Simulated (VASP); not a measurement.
# MnNiO2 (P4/mmm) in VASP: single point with r2SCAN

Aim: the single point of MnNiO2 with r2SCAN.

Everything below comes from runs of VASP 6.6.1. Logs are shortened: lines on timing, memory, paths and dates and some standing lists are left out, and cuts for length are marked.

## Step 1: The cell of the first run

The structure is tetragonal, space group P4/mmm (No. 123). Conventional cell: a = 3.064 Å, b = 3.064 Å, c = 4.237 Å, α = 90.00°, β = 90.00°, γ = 90.00°. Mn (site symmetry 4/mmm) has 6 O at 2.12 to 2.17 Å within 2.8 Å. Ni (site symmetry 4/mmm) has 6 O at 2.12 to 2.17 Å within 2.8 Å. Within 2.8 Å of O (site symmetry 4/mmm) lie 2 Mn at 2.12 Å and 4 Ni at 2.17 Å. Within 2.8 Å of O (site symmetry 4/mmm) lie 2 Ni at 2.12 Å and 4 Mn at 2.17 Å.

## Step 2: Single point, r2SCAN, collinear spin, ferromagnetic start

POSCAR

```
MnNiO2
1.0
    3.0639199081      0.0000000000      0.0000000000
    0.0000000000      3.0639199081      0.0000000000
    0.0000000000      0.0000000000      4.2366819930
Mn Ni O
1 1 2
Direct
    0.5000000000      0.5000000000      0.5000000000
    0.0000000000      0.0000000000      0.0000000000
    0.5000000000      0.5000000000      0.0000000000
    0.0000000000      0.0000000000      0.5000000000
```

INCAR.step1

```
PREC = Accurate
ENCUT = 520
ISMEAR = 0
SIGMA = 0.1
LREAL = False
LASPH = True
NELM = 150
ISPIN = 2
MAGMOM = 4.48 1.75 0.26 0.26
LMAXMIX = 4
NBANDS = 30
GGA = PE
ALGO = Normal
EDIFF = 1E-4
LWAVE = True
LCHARG = False
```

INCAR.step2

```
PREC = Accurate
ENCUT = 520
EDIFF = 1E-7
ISMEAR = 0
SIGMA = 0.1
LREAL = False
LASPH = True
NELM = 150
ALGO = Normal
ISIF = 2
LWAVE = False
LCHARG = False
ISPIN = 2
MAGMOM = 4.48 1.75 0.26 0.26
LORBIT = 11
LMAXMIX = 4
METAGGA = R2SCAN
LMIXTAU = True
NBANDS = 30
ISTART = 1
```

KPOINTS

```
Automatic mesh
0
Gamma
  14 14 10
```

Potentials or basis: VASP PAW PBE potentials, release 64 (Mn_pv, Ni, O).

The run is started by

```console
> cat potpaw_PBE.64/Mn_pv/POTCAR potpaw_PBE.64/Ni/POTCAR potpaw_PBE.64/O/POTCAR > POTCAR
> cp INCAR.step1 INCAR
> mpirun -np 1 vasp_std > vasp.out
> cp INCAR.step2 INCAR
> mpirun -np 1 vasp_std > vasp.out
```

OUTCAR:

```text
PREC = Accurate
   ENCUT = 520
   EDIFF = 1E-7
   ISMEAR = 0
   LREAL = False
   LASPH = True
   NELM = 150
   ISIF = 2
   ISPIN = 2
   LORBIT = 11
   METAGGA = R2SCAN
   ISTART = 1

 ion  position               nearest neighbor table
   1  0.500  0.500  0.500-   3 2.12   3 2.12   4 2.17   4 2.17   4 2.17   4 2.17   2 3.03   2 3.03
                             2 3.03   2 3.03   2 3.03   2 3.03   2 3.03   2 3.03
   2  0.000  0.000  0.000-   4 2.12   4 2.12   3 2.17   3 2.17   3 2.17   3 2.17   1 3.03   1 3.03
                             1 3.03   1 3.03   1 3.03   1 3.03   1 3.03   1 3.03
   3  0.500  0.500  0.000-   1 2.12   1 2.12   2 2.17   2 2.17   2 2.17   2 2.17
   4  0.000  0.000  0.500-   2 2.12   2 2.12   1 2.17   1 2.17   1 2.17   1 2.17

  LATTYP: Found a simple tetragonal cell.
 ALAT       =     3.0639199081
 C/A-ratio  =     1.3827652550

  Lattice vectors:

 A1 = (   3.0639199081,   0.0000000000,   0.0000000000)
 A2 = (   0.0000000000,   3.0639199081,   0.0000000000)
 A3 = (   0.0000000000,   0.0000000000,   4.2366819930)

Analysis of symmetry for initial positions (statically):
=====================================================================
 Subroutine PRICEL returns:
 Original cell was already a primitive cell.

 Routine SETGRP: Setting up the symmetry group for a
 simple tetragonal supercell.

 Subroutine GETGRP returns: Found 16 space group operations
 (whereof 16 operations were pure point group operations)
 out of a pool of 16 trial point group operations.

The static configuration has the point symmetry D_4h.

Analysis of symmetry for dynamics (positions and initial velocities):
=====================================================================
 Subroutine PRICEL returns:
 Original cell was already a primitive cell.

 Routine SETGRP: Setting up the symmetry group for a
 simple tetragonal supercell.

 Subroutine GETGRP returns: Found 16 space group operations
 (whereof 16 operations were pure point group operations)
 out of a pool of 16 trial point group operations.

The dynamic configuration has the point symmetry D_4h.

Analysis of structural, dynamic, and magnetic symmetry:
=====================================================================
 Subroutine PRICEL returns:
 Original cell was already a primitive cell.

 Routine SETGRP: Setting up the symmetry group for a
 simple tetragonal supercell.

 Subroutine GETGRP returns: Found 16 space group operations
 (whereof 16 operations were pure point group operations)
 out of a pool of 16 trial point group operations.

The overall configuration has the point symmetry D_4h.

[... 131 lines left out ...]
   LEPSILON=     F    determine dielectric tensor
   LRPA    =     F    only Hartree local field effects (RPA)
 spin polarized calculation
 Gauss-broadening in eV      SIGMA  =   0.10
  energy-cutoff  :      520.00
  volume of cell :       39.77
 maximum number of plane-waves:      1096
 NGX is ok and might be reduce to    24
   NGX = 11   NGY = 11   NGZ = 15

 number of electron      35.0000016 magnetization       6.6656875

 Free energy of the ion-electron system (eV)
  ---------------------------------------------------
  ext. energy  EPLUGINS =         0.00000000
  ---------------------------------------------------
  free energy    TOTEN  =       -44.58220325 eV

  energy without entropy =      -44.57440041  energy(sigma->0) =      -44.57830183

 E-fermi :   8.1202     XC(G=0): -13.0104

 val. band max:        8.1183038112   @ k =   0.0714   0.0000   0.1000
 cond. band min:       8.1258503542   @ k =   0.2143   0.2143   0.3000
 fundamental gap:      0.0075465430
 Fermi energy:         8.1201981310

 spin component 1

 k-point     1 :       0.0000    0.0000    0.0000
  band No.  band energies     occupation
      1     -44.6748      1.00000
      2     -44.6591      1.00000
      3     -44.6591      1.00000
      4     -13.7653      1.00000
      5     -12.6254      1.00000
      6       0.5542      1.00000
[... 757 lines left out ...]
     28      21.1646      0.00000
     29      23.2749      0.00000

 [... further k-points ...]

 spin component 2

 k-point     1 :       0.0000    0.0000    0.0000
  band No.  band energies     occupation
      1     -38.4968      1.00000
      2     -38.4098      1.00000
      3     -38.4098      1.00000
      4     -13.2910      1.00000
      5     -12.0678      1.00000
      6       1.0108      1.00000
[... 757 lines left out ...]
     28      22.5177      0.00000
     29      24.6697      0.00000

 [... further k-points ...]

 [bands above 29 left out]

------------------------ aborting loop because EDIFF is reached ----------------------------------------

  FORCE on cell =-STRESS in cart. coord.  units (eV):
  Direction    XX          YY          ZZ          XY          YZ          ZX
  --------------------------------------------------------------------------------------
  -------------------------------------------------------------------------------------
  Total        0.0317320      0.0317320      0.0286844      0.0000000      0.0000000      0.0000000
  in kB        1.2782858      1.2782858      1.1555154      0.0000000      0.0000000      0.0000000
  external PRESSURE =       1.2373623 kB  Pullay stress =       0.0000000 kB

 VOLUME and BASIS-vectors are now :
 -----------------------------------------------------------------------------
  energy-cutoff  :      520.00
  volume of cell :       39.77
      direct lattice vectors                 reciprocal lattice vectors
     3.063919908  0.000000000  0.000000000     0.326379289  0.000000000  0.000000000
     0.000000000  3.063919908  0.000000000     0.000000000  0.326379289  0.000000000
     0.000000000  0.000000000  4.236681993     0.000000000  0.000000000  0.236033765

 POSITION                                       TOTAL-FORCE (eV/Angst)
 -----------------------------------------------------------------------------------
      1.53196      1.53196      2.11834         0.000000      0.000000      0.000000
      0.00000      0.00000      0.00000         0.000000      0.000000      0.000000
      1.53196      1.53196      0.00000         0.000000      0.000000      0.000000
      0.00000      0.00000      2.11834         0.000000      0.000000      0.000000
 -----------------------------------------------------------------------------------
    total drift:                                0.000000     -0.000000     -0.000000

  FREE ENERGIE OF THE ION-ELECTRON SYSTEM (eV)
  ---------------------------------------------------
  free  energy   TOTEN  =       -44.5822032549 eV

  energy  without entropy=      -44.5744004057  energy(sigma->0) =      -44.57830183

 total charge

# of ion       s       p       d       tot
------------------------------------------
    1        0.231   6.205   4.956  11.393
    2        0.307   0.358   8.203   8.868
    3        1.559   3.463   0.000   5.023
    4        1.560   3.489   0.000   5.049
--------------------------------------------------
tot          3.658  13.515  13.159  30.332

 magnetization (x)

# of ion       s       p       d       tot
------------------------------------------
    1        0.027   0.027   4.360   4.414
    2        0.012   0.006   1.580   1.598
    3        0.025   0.195   0.000   0.221
    4        0.031   0.187   0.000   0.218
--------------------------------------------------
tot          0.095   0.416   5.940   6.451
```

Run time: 47 min. Hardware: 1 thread of Oxide Virtual Turin-like, shared host; peak memory 0.45 GiB.

What came out:

- Free energy: -44.5822 eV
- Pressure: 0.1 GPa
- Net moment: 6.67 μB per cell
- Site moments: Mn +4.41; Ni +1.60; O +0.22 μB
- Valence electrons inside the program's atomic spheres: Mn 11.39; Ni 8.87; O 5.02, 5.05

Levels at points of the mesh, in eV from the Fermi level:
Spin up:
| k point | band 18 | band 19 | band 20 | band 21 | band 22 | band 23 | band 24 | band 25 |
| --- | --- | --- | --- | --- | --- | --- | --- | --- |
| (0.00, 0.00, 0.00) | -2.96 | -2.85 | -2.85 | -2.53 | 0.38 | 5.68 | 9.65 | 11.08 |
| (0.50, 0.00, 0.00) | -2.45 | -1.82 | -1.63 | 0.07 | 5.73 | 5.98 | 9.67 | 10.14 |
| (0.50, 0.50, 0.00) | -2.89 | -2.55 | -2.47 | -2.37 | 4.77 | 6.53 | 9.35 | 9.35 |
| (0.00, 0.00, 0.50) | -2.97 | -2.37 | -2.37 | -1.59 | 4.06 | 4.88 | 11.89 | 12.62 |
| (0.50, 0.00, 0.50) | -1.37 | -1.28 | 0.13 | 0.46 | 4.52 | 4.60 | 8.58 | 9.50 |
| (0.50, 0.50, 0.50) | -2.77 | -2.55 | -2.39 | -0.93 | 7.12 | 8.90 | 9.46 | 9.46 |
Spin down:
```
           k point  band 10  band 11  band 12  band 13  band 14  band 15  band 16  band 17  band 18  band 19
(0.00, 0.00, 0.00)    -3.56    -3.45    -3.45    -2.83    -2.83    -0.39    -0.18     0.69     1.26     2.63
(0.50, 0.00, 0.00)    -5.21    -5.08    -2.72    -2.22    -2.13     0.22     1.74     2.51     2.66     2.90
(0.50, 0.50, 0.00)    -4.58    -4.58    -3.41    -3.41    -2.25     0.01     0.09     1.80     1.80     3.09
(0.00, 0.00, 0.50)    -4.22    -4.22    -3.50    -2.12    -2.12    -0.36     0.25     0.59     2.61     2.90
(0.50, 0.00, 0.50)    -5.35    -5.19    -2.27    -2.22    -2.11     1.64     1.95     3.03     3.11     3.22
(0.50, 0.50, 0.50)    -6.02    -5.78    -2.42    -2.42    -2.25     0.11     0.86     2.37     2.37     3.26
```

Caveat: the PAW data sets were made with another functional, which shifts forces and pressure a little; semilocal functionals often make such compounds metallic where correlation or magnetic order opens a gap, which also shifts bond lengths; only a ferromagnetic start was run, and an antiferromagnetic order may lie lower in energy.
